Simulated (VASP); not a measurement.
# Si (Ia-3) in VASP: relaxation of cell and atoms with r2SCAN

Aim: the relaxation of cell and atoms of Si with r2SCAN.

Program: VASP 6.6.1. These are calculated values, not measurements. Logs are shortened: lines on timing, memory, paths and dates and some standing lists are left out, and cuts for length are marked.

### Step 1. The cell of the first run

The structure is cubic, space group Ia-3 (No. 206). Conventional cell: a = 6.656 Å, b = 6.656 Å, c = 6.656 Å, α = 90.00°, β = 90.00°, γ = 90.00°. Within 3.1 Å of Si (site symmetry 3) lie 4 Si at 2.34 to 2.39 Å.

### Step 2. Relaxation of cell and atoms, r2SCAN

POSCAR reads:

```
Si
1.0
   -3.3278250000      3.3278250000      3.3278250000
    3.3278250000     -3.3278250000      3.3278250000
    3.3278250000      3.3278250000     -3.3278250000
Si
8
Direct
    0.2031140000      0.5000000000      0.0000000000
    0.0000000000      0.2031140000      0.5000000000
    0.5000000000      0.0000000000      0.2031140000
    0.2968860000      0.2968860000      0.2968860000
    0.7968860000      0.5000000000      0.0000000000
    0.0000000000      0.7968860000      0.5000000000
    0.5000000000      0.0000000000      0.7968860000
    0.7031140000      0.7031140000      0.7031140000
```

INCAR.step1 reads:

```
ALGO = Normal ; EDIFF = 1E-4
ENCUT = 600 ; GGA = PE
ISMEAR = 0 ; LASPH = True
LCHARG = False ; LREAL = False
LWAVE = True ; NELM = 80
PREC = Accurate ; SIGMA = 0.1
```

INCAR.step2 reads:

```
ALGO = Normal ; EDIFF = 1E-6
EDIFFG = -0.01 ; ENCUT = 600
IBRION = 2 ; ISIF = 3
ISMEAR = 0 ; ISTART = 1
LASPH = True ; LCHARG = False
LMIXTAU = True ; LREAL = False
LWAVE = False ; METAGGA = R2SCAN
NELM = 80 ; NSW = 100
PREC = Accurate ; SIGMA = 0.1
```

KPOINTS reads:

```
k-points
0
Gamma
  8 8 8
```

Potentials or basis: VASP PAW PBE potentials, release 64 (Si).

The run is started by

```
cat potpaw_PBE.64/Si/POTCAR > POTCAR
cp INCAR.step1 INCAR
mpirun -np 1 vasp_std > vasp.out
cp INCAR.step2 INCAR
mpirun -np 1 vasp_std > vasp.out
```

OUTCAR:

```text
EDIFF = 1E-6
   EDIFFG = -0.01
   ENCUT = 600
   IBRION = 2
   ISIF = 3
   ISMEAR = 0
   ISTART = 1
   LASPH = True
   LREAL = False
   METAGGA = R2SCAN
   NELM = 80
   NSW = 100
   PREC = Accurate

 ion  position               nearest neighbor table
   1  0.203  0.500  0.000-   5 2.34   4 2.39   3 2.39   2 2.39
   2  0.000  0.203  0.500-   6 2.34   4 2.39   1 2.39   3 2.39
   3  0.500  0.000  0.203-   7 2.34   4 2.39   1 2.39   2 2.39
   4  0.297  0.297  0.297-   8 2.34   2 2.39   3 2.39   1 2.39
   5  0.797  0.500  0.000-   1 2.34   6 2.39   8 2.39   7 2.39
   6  0.000  0.797  0.500-   2 2.34   8 2.39   5 2.39   7 2.39
   7  0.500  0.000  0.797-   3 2.34   5 2.39   8 2.39   6 2.39
   8  0.703  0.703  0.703-   4 2.34   5 2.39   6 2.39   7 2.39

  LATTYP: Found a body centered cubic cell.
 ALAT       =     6.6556500000

  Lattice vectors:

 A1 = (  -3.3278250000,   3.3278250000,   3.3278250000)
 A2 = (   3.3278250000,  -3.3278250000,   3.3278250000)
 A3 = (   3.3278250000,   3.3278250000,  -3.3278250000)

Analysis of symmetry for initial positions (statically):
=====================================================================
 Subroutine PRICEL returns:
 Original cell was already a primitive cell.

 Routine SETGRP: Setting up the symmetry group for a
 body centered cubic supercell.

 Subroutine GETGRP returns: Found 24 space group operations
 (whereof  6 operations were pure point group operations)
 out of a pool of 48 trial point group operations.

The static configuration has the point symmetry S_6 .
 The point group associated with its full space group is T_h .

Analysis of symmetry for dynamics (positions and initial velocities):
=====================================================================
 Subroutine PRICEL returns:
 Original cell was already a primitive cell.

 Routine SETGRP: Setting up the symmetry group for a
 body centered cubic supercell.

 Subroutine GETGRP returns: Found 24 space group operations
 (whereof  6 operations were pure point group operations)
 out of a pool of 48 trial point group operations.

The dynamic configuration has the point symmetry S_6 .
 The point group associated with its full space group is T_h .

 Subroutine INISYM returns: Found 24 space group operations
 (whereof  6 operations are pure point group operations),
 and found     1 'primitive' translations

----------------------------------------------------------------------------------------

                                     Primitive cell

  volume of cell :     147.4149

  direct lattice vectors                    reciprocal lattice vectors
    -3.327825000  3.327825000  3.327825000     0.000000000  0.150248285  0.150248285
     3.327825000 -3.327825000  3.327825000     0.150248285  0.000000000  0.150248285
     3.327825000  3.327825000 -3.327825000     0.150248285  0.150248285  0.000000000

  length of vectors
     5.763961979  5.763961979  5.763961979     0.212483163  0.212483163  0.212483163

  position of ions in fractional coordinates (direct lattice)
     0.203114000  0.500000000  0.000000000
     0.000000000  0.203114000  0.500000000
     0.500000000  0.000000000  0.203114000
     0.296886000  0.296886000  0.296886000
     0.796886000  0.500000000  0.000000000
     0.000000000  0.796886000  0.500000000
     0.500000000  0.000000000  0.796886000
     0.703114000  0.703114000  0.703114000

  ion indices of the primitive-cell ions
   primitive index   ion index
                 1           1
                 2           2
                 3           3
                 4           4
                 5           5
                 6           6
                 7           7
                 8           8

----------------------------------------------------------------------------------------

 KPOINTS: k-points

Automatic generation of k-mesh.
 Grid dimensions read from file:
 generate k-points for:    8    8    8

 Generating k-lattice:

  Cartesian coordinates                     Fractional coordinates (reciprocal lattice)
     0.000000000  0.018781036  0.018781036     0.125000000  0.000000000  0.000000000
     0.018781036  0.000000000  0.018781036     0.000000000  0.125000000  0.000000000
     0.018781036  0.018781036  0.000000000     0.000000000  0.000000000  0.125000000

  Length of vectors
     0.026560395  0.026560395  0.026560395

  Shift w.r.t. Gamma in fractional coordinates (k-lattice)
     0.000000000  0.000000000  0.000000000

 Subroutine IBZKPT returns following result:
 ===========================================

 Found     35 irreducible k-points:

 Following reciprocal coordinates:
            Coordinates               Weight
  0.000000  0.000000  0.000000      1.000000
  0.125000  0.000000  0.000000     12.000000
  0.250000  0.000000  0.000000     12.000000
  0.375000  0.000000  0.000000     12.000000
  0.500000  0.000000  0.000000      6.000000
  0.125000  0.125000  0.000000     24.000000
[... 16 lines left out ...]
  0.500000  0.500000  0.125000     12.000000
 -0.375000  0.500000  0.125000     24.000000
 [... further k-points ...]
   k-points           NKPTS =     35   k-points in BZ     NKDIM =     35   number of bands    NBANDS=     21
   number of dos      NEDOS =    301   number of ions     NIONS =      8
   total plane-waves  NPLWV = 110592
   dimension x,y,z NGX =    48 NGY =   48 NGZ =   48
   dimension x,y,z NGXF=    96 NGYF=   96 NGZF=   96
   ions per type =               8
   NGX,Y,Z   is equivalent  to a cutoff of  13.84, 13.84, 13.84 a.u.
   NGXF,Y,Z  is equivalent  to a cutoff of  27.69, 27.69, 27.69 a.u.
 SYSTEM =  unknown system
   PREC   = accura    normal or accurate (medium, high low for compatibility)
   ISTART =      1    job   : 0-new  1-cont  2-samecut
   ICHARG =      0    charge: 1-file 2-atom 10-const
   ISPIN  =      1    spin polarized calculation?
   LNONCOLLINEAR =      F non collinear calculations
   LSORBIT =      F    spin-orbit coupling
   LASPH  =      T    aspherical Exc in radial PAW
   ENCUT  =  600.0 eV  44.10 Ry    6.64 a.u.  11.51 11.51 11.51*2*pi/ulx,y,z
   NELM   =     80;   NELMIN=  2; NELMDL=  0     # of ELM steps
   EDIFF  = 0.1E-05   stopping-criterion for ELM
   LREAL  =      F    real-space projection
   EDIFFG = -.1E-01   stopping-criterion for IOM
   NSW    =    100    number of steps for IOM
   IBRION =      2    ionic relax: 0-MD 1-quasi-New 2-CG
   NFREE  =      1    steps in history (QN), initial steepest desc. (CG)
   ISIF   =      3    stress and relaxation
   ISYM   =      2    0-nonsym 1-usesym 2-fastsym
   POTIM  = 0.5000    time-step for ionic-motion
   TEBEG  =    0.0;   TEEND  =   0.0 temperature during run
   PSTRESS=    0.0 pullay stress
   NELECT =      32.0000    total number of electrons
   NUPDOWN=      -1.0000    fix difference up-down
   EMIN   =  10.00;   EMAX   =-10.00  energy-range for DOS
   EFERMI =   0.00;   METHOD = LEGACY
   ISMEAR =     0;   SIGMA  =   0.10  broadening in eV -4-tet -1-fermi 0-gaus
   EFERMI_NEDOS =   21; number of points for ismear=-14 and -15
   IALGO  =     38    algorithm
   IMIX   =      4    mixing-type and parameters
     AMIX     =   0.40;   BMIX     =  1.00
     AMIX_MAG =   1.60;   BMIX_MAG =  1.00
  volume/ion in A,a.u.               =      18.43       124.35
  Fermi-wavevector in a.u.,A,eV,Ry     =   0.983885  1.859273 13.170844  0.968030
  Thomas-Fermi vector in A             =   2.115076
   LORBIT       =      0    0 simple, 1 ext, 2 COOP (PROOUT), +10 PAW based schemes
   METAGGA = R2SCAN    functional components
   LHFCALC =     F    Hartree Fock is set to
   AEXX    =    0.0000 exact exchange contribution
   IVDW    =     0    specifies the selected vdW correction
   LEPSILON=     F    determine dielectric tensor
   LRPA    =     F    only Hartree local field effects (RPA)
 conjugate gradient relaxation of ions
 non-spin polarized calculation
 Gauss-broadening in eV      SIGMA  =   0.10
  energy-cutoff  :      600.00
  volume of cell :      147.41
 maximum number of plane-waves:      4945
 NGX is ok and might be reduce to    48
   NGX = 23   NGY = 23   NGZ = 23

--------------------------------------- Ionic step        1  -------------------------------------------

 number of electron      32.0000000 magnetization

 Free energy of the ion-electron system (eV)
  ---------------------------------------------------
  ext. energy  EPLUGINS =         0.00000000
  ---------------------------------------------------
  free energy    TOTEN  =       -68.68156276 eV

  energy without entropy =      -68.67919668  energy(sigma->0) =      -68.68037972

------------------------ aborting loop because EDIFF is reached ----------------------------------------

  FORCE on cell =-STRESS in cart. coord.  units (eV):
  Direction    XX          YY          ZZ          XY          YZ          ZX
  --------------------------------------------------------------------------------------
  -------------------------------------------------------------------------------------
  Total       -0.9042471     -0.9042471     -0.9042471     -0.0000000     -0.0000000     -0.0000000
  in kB       -9.8277993     -9.8277993     -9.8277993     -0.0000000     -0.0000000     -0.0000000
  external PRESSURE =      -9.8277993 kB  Pullay stress =       0.0000000 kB
[... 153 lines left out ...]
  energy  without entropy=      -68.6907060441  energy(sigma->0) =      -68.69141245

--------------------------------------- Ionic step        5  -------------------------------------------

 number of electron      31.9999999 magnetization

 Free energy of the ion-electron system (eV)
  ---------------------------------------------------
  ext. energy  EPLUGINS =         0.00000000
  ---------------------------------------------------
  free energy    TOTEN  =       -68.69223276 eV

  energy without entropy =      -68.69091959  energy(sigma->0) =      -68.69157617

 E-fermi :   7.0975     XC(G=0): -10.3821

 val. band max:        6.9679677186   @ k =   0.5000   0.5000   0.3750
 cond. band min:       7.1604198753   @ k =   0.5000   0.5000   0.5000
 fundamental gap:      0.1924521567
 Fermi energy:         7.0974975575

 k-point     1 :       0.0000    0.0000    0.0000
  band No.  band energies     occupation
      1      -6.2424      2.00000
      2      -1.6596      2.00000
      3      -1.3416      2.00000
      4      -1.3416      2.00000
      5      -1.3416      2.00000
      6       0.3405      2.00000
[... 550 lines left out ...]
      5      -0.8939      2.00000
      6      -0.5356      2.00000
[... 13 lines left out ...]
     20       9.2714      0.00000
     21       9.6912      0.00000

 [... further k-points ...]

------------------------ aborting loop because EDIFF is reached ----------------------------------------

  FORCE on cell =-STRESS in cart. coord.  units (eV):
  Direction    XX          YY          ZZ          XY          YZ          ZX
  --------------------------------------------------------------------------------------
  -------------------------------------------------------------------------------------
  Total        0.0212769      0.0212769      0.0212769     -0.0000000      0.0000000      0.0000000
  in kB        0.2326034      0.2326034      0.2326034     -0.0000000      0.0000000      0.0000000
  external PRESSURE =       0.2326034 kB  Pullay stress =       0.0000000 kB
[... 23 lines left out ...]
  FREE ENERGIE OF THE ION-ELECTRON SYSTEM (eV)
  ---------------------------------------------------
  free  energy   TOTEN  =       -68.6922327564 eV

  energy  without entropy=      -68.6909195894  energy(sigma->0) =      -68.69157617

 reached required accuracy - stopping structural energy minimisation
```

Run time: 45 min. Hardware: 1 thread of Oxide Virtual Turin-like, shared host; peak memory 0.37 GiB.

What came out:

```
Free energy                           : -68.6922 eV
Relaxed volume                        : 18.32 Å³/atom
Relaxed cell                          : a = 5.753 Å, b = 5.753 Å, c = 5.753 Å, α = 109.47°, β = 109.47°, γ = 109.47°
Space group after relaxing (to 0.1 Å) : Ia-3 (No. 206)
Energy gained by relaxing             : 1.3 meV/atom
Ionic steps                           : 5
Pressure after relaxing               : 0.0 GPa
Band gap on the k mesh                : zero (filled and empty bands touch)
```

Step by step:
| step | energy change (eV) | largest force (eV/Å) | pressure (GPa) | volume (Å³) |
| --- | --- | --- | --- | --- |
| 1 | 0.0000 | 0.1967 | -0.98 | 147.41 |
| 2 | -0.0054 | 0.0439 | 1.11 | 145.02 |
| 3 | -0.0092 | 0.0543 | 0.28 | 145.94 |
| 4 | -0.0106 | 0.0136 | 0.09 | 146.39 |
| 5 | -0.0107 | 0.0019 | 0.02 | 146.56 |

Final structure:
```yaml
crystal:
  lattice:
    - [-3.32135, 3.32135, 3.32135]
    - [3.32135, -3.32135, 3.32135]
    - [3.32135, 3.32135, -3.32135]
  atoms:
    - { symbol: Si, position: [0.20137, 0.50000, 0.00000] }
    - { symbol: Si, position: [0.00000, 0.20137, 0.50000] }
    - { symbol: Si, position: [0.50000, 0.00000, 0.20137] }
    - { symbol: Si, position: [0.29863, 0.29863, 0.29863] }
    - { symbol: Si, position: [0.79863, 0.50000, 0.00000] }
    - { symbol: Si, position: [0.00000, 0.79863, 0.50000] }
    - { symbol: Si, position: [0.50000, 0.00000, 0.79863] }
    - { symbol: Si, position: [0.70137, 0.70137, 0.70137] }
```

Caveat: semilocal functionals underestimate gaps, so a narrow gap can read as zero; the PAW data sets were made with another functional, which shifts forces and pressure a little.
